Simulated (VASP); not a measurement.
# Al16Co16O (a cell with a defect) in VASP: notebook

The runs below take Al16Co16O (a cell with a defect) through single point, with PBE.

Program: VASP 6.6.1. These are calculated values, not measurements. Logs are shortened: lines on timing, memory, paths and dates and some standing lists are left out, and cuts for length are marked.

**1. The cell of the first run**

The cell holds a defect, 33 atoms: a = 8.065 Å, b = 8.065 Å, c = 8.065 Å, α = 60.00°, β = 60.00°, γ = 60.00°.

**2. Single point, PBE**

INCAR reads:

```
PREC = Accurate
ENCUT = 520
EDIFF = 1E-6
ISMEAR = 1
SIGMA = 0.1
LREAL = Auto
LASPH = True
NELM = 100
ALGO = Normal
ISIF = 2
LWAVE = False
LCHARG = False
GGA = PE
NBANDS = 121
```

KPOINTS reads:

```
Automatic mesh
0
Gamma
  2 2 2
```

POSCAR reads:

```
Al16Co16O
1.0
    0.0000000000      5.7030923000      5.7030923000
    5.7030923000      0.0000000000      5.7030923000
    5.7030923000      5.7030923000      0.0000000000
Al Co O
16 16 1
Direct
   -0.0012634374      0.0009892002      0.0014207205
    0.2439310863      0.2599276712      0.2466832774
   -0.0112760756      0.0033684358      0.5021353942
    0.2467649875      0.2487421605      0.7533906649
   -0.0011968945      0.4967042178      0.0013520735
    0.2441337834      0.7479604530      0.2467246585
    0.0099929121      0.4938651440      0.4997070624
    0.2482369959      0.7485955470      0.7519174291
    0.5004470995      0.0034107812     -0.0098327358
    0.7510515830      0.2486736012      0.2491051214
    0.4985544421     -0.0034209511      0.5016033144
    0.7534302049      0.2386652588      0.7560226581
    0.4980224500      0.4940703835      0.0114313423
    0.7466412564      0.7484897272      0.2535172015
    0.4986566674      0.4981692125      0.5014979330
    0.7534727257      0.7503879080      0.7562291250
    0.1191112583      0.1283834210      0.1217109006
    0.3761959981      0.3716949312      0.3783984874
    0.1257076797      0.1221951993      0.6232768668
    0.3766754748      0.3740635585      0.8760308859
    0.1217565776      0.6261327736      0.1239606450
    0.3400335113      0.9112602824      0.3388380195
    0.1241246788      0.6266136531      0.6234807913
    0.3768807143      0.8710240408      0.8744484988
    0.6208862339      0.1209471044      0.1291473925
    0.8722624040      0.3756416497      0.3790701406
    0.6217564636      0.1261341150      0.6239619338
    0.8784452778      0.3690463681      0.8810470243
    0.6210861255      0.6268172269      0.1278950895
    0.8710091366      0.8708227465      0.3792722239
    0.6613214028      0.5899785280      0.6601218781
    0.8761951827      0.8716955186      0.8784011790
    0.4894756832      0.7393876476      0.5106813719
```

Potentials or basis: VASP PAW PBE potentials, release 64 (Al, Co, O).

On the command line:

```
$ cat potpaw_PBE.64/Al/POTCAR potpaw_PBE.64/Co/POTCAR potpaw_PBE.64/O/POTCAR > POTCAR
$ mpirun -np 1 vasp_std > vasp.out
```

OUTCAR:

```text
PREC = Accurate
   ENCUT = 520
   EDIFF = 1E-6
   ISMEAR = 1
   LREAL = Auto
   LASPH = True
   NELM = 100
   ISIF = 2
   GGA = PE

 ion  position               nearest neighbor table
   1  0.999  0.001  0.001-  28 2.42  17 2.42  32 2.47  21 2.47  25 2.49  30 2.49  19 2.49  24 2.49
                             6 2.80  12 2.80  10 2.83   4 2.83   8 2.86  14 2.88
   2  0.244  0.260  0.247-  22 2.32  21 2.41  20 2.44  26 2.45  18 2.48  19 2.48  25 2.48  17 2.51
                             7 2.78  13 2.79   5 2.80  11 2.91   3 2.92   9 2.93
   3  0.989  0.003  0.502-  22 2.34  27 2.42  26 2.45  30 2.46  32 2.48  23 2.48  19 2.48  17 2.51
                            16 2.79  12 2.79  10 2.80   8 2.90   6 2.91   2 2.92
   4  0.247  0.249  0.753-  28 2.43  17 2.43  27 2.47  18 2.47  19 2.49  24 2.49  23 2.49  20 2.49
                             7 2.80   9 2.80   1 2.83   5 2.83  15 2.86  11 2.87
   5  0.999  0.497  0.001-  28 2.43  17 2.43  21 2.47  32 2.47  29 2.49  26 2.49  23 2.49  20 2.49
                            16 2.80   2 2.80  10 2.83   4 2.83   8 2.86  14 2.87
   6  0.244  0.748  0.247-  22 2.34  21 2.42  24 2.45  30 2.46  18 2.48  23 2.48  29 2.48  17 2.51
                             7 2.79  13 2.79   1 2.80  15 2.90   3 2.91   9 2.92
   7  0.010  0.494  0.500-  31 2.32  18 2.41  23 2.44  19 2.45  21 2.48  26 2.48  30 2.48  28 2.51
                             2 2.78   6 2.79   4 2.80  14 2.91  12 2.92  16 2.93
   8  0.248  0.749  0.752-  33 1.95  32 2.45  21 2.45  19 2.46  24 2.46  23 2.47  20 2.47  22 2.74
                            31 2.74  11 2.84  15 2.86   5 2.86   1 2.86   3 2.90  13 2.90
   9  0.500  0.003  0.990-  22 2.32  27 2.41  20 2.44  24 2.45  32 2.48  29 2.48  25 2.48  17 2.51
[... 32 lines left out ...]
                            22 2.83  20 2.84  32 2.85  18 2.85  30 2.85  28 2.88
  26  0.872  0.376  0.379-   2 2.45   3 2.45  14 2.46  15 2.46   7 2.48  12 2.48   5 2.49  10 2.49
                            19 2.84  21 2.85  27 2.85  31 2.85  29 2.86  17 2.88
  27  0.622  0.126  0.624-   9 2.41   3 2.42  15 2.45  10 2.47   4 2.47  11 2.47  16 2.48  12 2.48
                            18 2.80  24 2.85  20 2.85  30 2.85  26 2.85  32 2.90
  28  0.878  0.369  0.881-   1 2.42  10 2.42   4 2.43   5 2.43  31 2.50  12 2.51  13 2.51   7 2.51
                            16 2.51  17 2.75  23 2.87  29 2.88  19 2.88  25 2.88
  29  0.621  0.627  0.128-  16 2.45  13 2.45  14 2.46  15 2.46   9 2.48   6 2.48   5 2.49  10 2.49
                            24 2.84  32 2.85  18 2.85  22 2.85  26 2.86  28 2.88
  30  0.871  0.871  0.379-  11 2.45  14 2.45   3 2.46   6 2.46  16 2.48   7 2.48  10 2.49   1 2.49
                            31 2.83  23 2.84  27 2.85  21 2.85  25 2.85  17 2.88
  31  0.661  0.590  0.660-  33 1.84  16 2.32   7 2.32  13 2.34  12 2.34  28 2.50  11 2.70  14 2.70
                             8 2.74  15 2.74  30 2.83  24 2.85  26 2.85  20 2.88
  32  0.876  0.872  0.878-  16 2.41  12 2.42   8 2.45   1 2.47   5 2.47  14 2.47   9 2.48   3 2.48
                            21 2.80  29 2.85  25 2.85  23 2.85  19 2.85  27 2.90
  33  0.489  0.739  0.511-  22 1.84  31 1.84  15 1.95   8 1.95  14 2.08  11 2.08

  LATTYP: Found a face centered cubic cell.
 ALAT       =    11.4061846000

  Lattice vectors:

 A1 = (   0.0000000000,   5.7030923000,   5.7030923000)
 A2 = (   5.7030923000,   0.0000000000,   5.7030923000)
 A3 = (   5.7030923000,   5.7030923000,   0.0000000000)

Analysis of symmetry for initial positions (statically):
=====================================================================
 Subroutine PRICEL returns:
 Original cell was already a primitive cell.

 Routine SETGRP: Setting up the symmetry group for a
 face centered cubic supercell.

 Subroutine GETGRP returns: Found  2 space group operations
 (whereof  1 operations were pure point group operations)
 out of a pool of 48 trial point group operations.

The static configuration has the point symmetry C_1 .
 The point group associated with its full space group is C_1h.

Analysis of symmetry for dynamics (positions and initial velocities):
=====================================================================
 Subroutine PRICEL returns:
 Original cell was already a primitive cell.

 Routine SETGRP: Setting up the symmetry group for a
 face centered cubic supercell.

 Subroutine GETGRP returns: Found  2 space group operations
 (whereof  1 operations were pure point group operations)
 out of a pool of 48 trial point group operations.

The dynamic configuration has the point symmetry C_1 .
 The point group associated with its full space group is C_1h.

 Subroutine INISYM returns: Found  2 space group operations
 (whereof  1 operations are pure point group operations),
 and found     1 'primitive' translations

----------------------------------------------------------------------------------------

                                     Primitive cell

[... 94 lines left out ...]
     0.043835868  0.043835868 -0.043835868     0.000000000  0.000000000  0.500000000

  Length of vectors
     0.075925950  0.075925950  0.075925950

  Shift w.r.t. Gamma in fractional coordinates (k-lattice)
     0.000000000  0.000000000  0.000000000

 Subroutine IBZKPT returns following result:
 ===========================================

 Found      6 irreducible k-points:

 Following reciprocal coordinates:
            Coordinates               Weight
  0.000000  0.000000  0.000000      1.000000
  0.500000  0.000000  0.000000      2.000000
  0.000000  0.500000  0.000000      2.000000
  0.500000  0.500000  0.000000      1.000000
  0.000000  0.500000  0.500000      1.000000
  0.500000  0.000000  0.500000      1.000000
   k-points           NKPTS =      6   k-points in BZ     NKDIM =      6   number of bands    NBANDS=    121
   number of dos      NEDOS =    301   number of ions     NIONS =     33
   total plane-waves  NPLWV = 216000
   dimension x,y,z NGX =    60 NGY =   60 NGZ =   60
   dimension x,y,z NGXF=   120 NGYF=  120 NGZF=  120
   ions per type =              16  16   1
   NGX,Y,Z   is equivalent  to a cutoff of  12.37, 12.37, 12.37 a.u.
   NGXF,Y,Z  is equivalent  to a cutoff of  24.73, 24.73, 24.73 a.u.
 SYSTEM =  unknown system
   PREC   = accura    normal or accurate (medium, high low for compatibility)
   ISTART =      0    job   : 0-new  1-cont  2-samecut
   ICHARG =      2    charge: 1-file 2-atom 10-const
   ISPIN  =      1    spin polarized calculation?
   LNONCOLLINEAR =      F non collinear calculations
   LSORBIT =      F    spin-orbit coupling
   LASPH  =      T    aspherical Exc in radial PAW
   ENCUT  =  520.0 eV  38.22 Ry    6.18 a.u.  15.00 15.00 15.00*2*pi/ulx,y,z
   NELM   =    100;   NELMIN=  2; NELMDL= -5     # of ELM steps
   EDIFF  = 0.1E-05   stopping-criterion for ELM
   LREAL  =      T    real-space projection
   EDIFFG = 0.1E-04   stopping-criterion for IOM
   NSW    =      0    number of steps for IOM
   IBRION =     -1    ionic relax: 0-MD 1-quasi-New 2-CG
   NFREE  =      0    steps in history (QN), initial steepest desc. (CG)
   ISIF   =      2    stress and relaxation
   ISYM   =      2    0-nonsym 1-usesym 2-fastsym
   POTIM  = 0.5000    time-step for ionic-motion
   TEBEG  =    0.0;   TEEND  =   0.0 temperature during run
   PSTRESS=    0.0 pullay stress
   NELECT =     198.0000    total number of electrons
   NUPDOWN=      -1.0000    fix difference up-down
   EMIN   =  10.00;   EMAX   =-10.00  energy-range for DOS
   EFERMI =   0.00;   METHOD = LEGACY
   ISMEAR =     1;   SIGMA  =   0.10  broadening in eV -4-tet -1-fermi 0-gaus
   EFERMI_NEDOS =   21; number of points for ismear=-14 and -15
   IALGO  =     38    algorithm
   IMIX   =      4    mixing-type and parameters
     AMIX     =   0.40;   BMIX     =  1.00
     AMIX_MAG =   1.60;   BMIX_MAG =  1.00
  volume/ion in A,a.u.               =      11.24        75.87
  Fermi-wavevector in a.u.,A,eV,Ry     =   1.327933  2.509429 23.992596  1.763406
  Thomas-Fermi vector in A             =   2.457208
   LORBIT       =      0    0 simple, 1 ext, 2 COOP (PROOUT), +10 PAW based schemes
   GGA     = PE    functional components
   LHFCALC =     F    Hartree Fock is set to
   AEXX    =    0.0000 exact exchange contribution
   IVDW    =     0    specifies the selected vdW correction
   LEPSILON=     F    determine dielectric tensor
   LRPA    =     F    only Hartree local field effects (RPA)
 non-spin polarized calculation
 Methfessel and Paxton  Order N= 1 SIGMA  =   0.10
  energy-cutoff  :      520.00
  volume of cell :      370.99
 maximum number of plane-waves:     10002
 NGX is ok and might be reduce to    60
   NGX = 29   NGY = 29   NGZ = 29

 number of electron     197.9999996 magnetization

 Free energy of the ion-electron system (eV)
  ---------------------------------------------------
  ext. energy  EPLUGINS =         0.00000000
  ---------------------------------------------------
  free energy    TOTEN  =      -196.39821087 eV

  energy without entropy =     -196.40556218  energy(sigma->0) =     -196.40066131

 E-fermi :  10.7768     XC(G=0): -12.3415

 val. band max:       10.7407820736   @ k =   0.0000   0.0000   0.0000
 cond. band min:      10.7812673232   @ k =   0.5000   0.0000   0.5000
 fundamental gap:      0.0404852496
 Fermi energy:        10.7767827036

 k-point     1 :       0.0000    0.0000    0.0000
  band No.  band energies     occupation
      1     -10.9566      2.00000
      2      -0.1786      2.00000
      3       1.4572      2.00000
      4       1.4705      2.00000
      5       2.0339      2.00000
      6       2.7955      2.00000
[... 673 lines left out ...]
    110      12.1744     -0.00000
    111      12.3629     -0.00000
 [bands above 111 left out]

------------------------ aborting loop because EDIFF is reached ----------------------------------------

  FORCE on cell =-STRESS in cart. coord.  units (eV):
  Direction    XX          YY          ZZ          XY          YZ          ZX
  --------------------------------------------------------------------------------------
  -------------------------------------------------------------------------------------
  Total        8.2449912     20.0507499      8.3439252      0.0000000      0.0000000      0.0005903
  in kB       35.6073441     86.5924454     36.0346069      0.0000000      0.0000000      0.0025494
  external PRESSURE =      52.7447988 kB  Pullay stress =       0.0000000 kB

 VOLUME and BASIS-vectors are now :
 -----------------------------------------------------------------------------
  energy-cutoff  :      520.00
  volume of cell :      370.99
      direct lattice vectors                 reciprocal lattice vectors
     0.000000000  5.703092300  5.703092300    -0.087671736  0.087671736  0.087671736
     5.703092300  0.000000000  5.703092300     0.087671736 -0.087671736  0.087671736
     5.703092300  5.703092300  0.000000000     0.087671736  0.087671736 -0.087671736

 POSITION                                       TOTAL-FORCE (eV/Angst)
 -----------------------------------------------------------------------------------
      0.01374      5.70399      5.70153         0.000621     -0.000000      0.000194
      2.88925      2.79802      2.87355        -0.006191      0.007010     -0.005766
      2.88294      8.50251      5.65799        -0.006414      0.004944      0.005801
      5.71526      5.70398      2.82592         0.001934      0.000000     -0.004474
      2.84046      5.70398      8.52902        -0.002481      0.000000     -0.004645
      5.67278      2.79941      5.65801         0.006323      0.005423      0.006067
[... 25 lines left out ...]
      9.98096     10.00663      9.96838         0.000968      0.002493     -0.000071
      7.12926      5.70399      7.00832        -0.000029      0.000000      0.007646
 -----------------------------------------------------------------------------------
    total drift:                               -0.001408     -0.001542     -0.017990

  FREE ENERGIE OF THE ION-ELECTRON SYSTEM (eV)
  ---------------------------------------------------
  free  energy   TOTEN  =      -196.3982108694 eV

  energy  without entropy=     -196.4055621798  energy(sigma->0) =     -196.40066131
```

It took 24 min on 1 thread of Oxide Virtual Turin-like, shared host; peak memory 0.56 GiB.

What came out:

* Free energy: -196.3982 eV
* Pressure: 5.3 GPa
* Largest force: 0.040 eV/Å
* Band gap on the k mesh: zero (bands 99 and 100 overlap by 0.24 eV)

Forces on the atoms (eV/Å):
```
Al   0.001  0.000  0.000
Al  -0.006  0.007 -0.006
Al  -0.006  0.005  0.006
Al   0.002  0.000 -0.004
Al  -0.002  0.000 -0.005
Al   0.006  0.005  0.006
Al   0.007 -0.007 -0.006
Al  -0.006  0.000  0.000
Al   0.007  0.007 -0.006
Al  -0.002  0.000  0.000
Al  -0.004  0.000 -0.005
Al   0.006 -0.005  0.006
Al  -0.006 -0.005  0.006
Al   0.003  0.000 -0.005
Al   0.006  0.000  0.001
Al  -0.006 -0.007 -0.006
Co   0.000 -0.003 -0.001
Co  -0.001  0.002  0.000
Co   0.000  0.005  0.000
Co   0.000 -0.006  0.002
Co   0.001 -0.002  0.000
Co   0.000 -0.040  0.004
Co   0.000  0.006  0.002
Co   0.000 -0.005  0.000
Co   0.000  0.005  0.001
Co   0.001 -0.005  0.000
Co  -0.001 -0.002  0.000
Co   0.000  0.003 -0.001
Co   0.001  0.005  0.000
Co   0.000 -0.005  0.001
Co   0.000  0.040  0.004
Co   0.001  0.002  0.000
O    0.000  0.000  0.008
```

Levels at points of the mesh, in eV from the Fermi level:
| k point | band 95 | band 96 | band 97 | band 98 | band 99 | band 100 | band 101 | band 102 |
| --- | --- | --- | --- | --- | --- | --- | --- | --- |
| (0.00, 0.00, 0.00) | -0.57 | -0.56 | -0.27 | -0.25 | -0.25 | -0.21 | -0.20 | -0.04 |
| (0.50, 0.00, 0.00) | -0.81 | -0.72 | -0.66 | -0.65 | -0.55 | 0.25 | 0.41 | 0.49 |
| (0.00, 0.50, 0.00) | -0.81 | -0.72 | -0.66 | -0.65 | -0.55 | 0.25 | 0.41 | 0.49 |
| (0.50, 0.50, 0.00) | -0.56 | -0.27 | -0.26 | -0.13 | 0.03 | 0.08 | 0.09 | 0.09 |
| (0.00, 0.50, 0.50) | -0.55 | -0.28 | -0.26 | -0.13 | 0.03 | 0.08 | 0.09 | 0.09 |
| (0.50, 0.00, 0.50) | -0.72 | -0.25 | -0.24 | 0.00 | 0.02 | 0.06 | 0.08 | 0.10 |

Caveat: the k points lie up to 0.48 Å⁻¹ apart; the run has no spin polarisation. Spin polarisation is off, so any magnetic state and its effect on volume and gap are missing.

[end of part 1 of 2]

The gap in the log of VASP goes by the Fermi energy; the results here count the filled bands.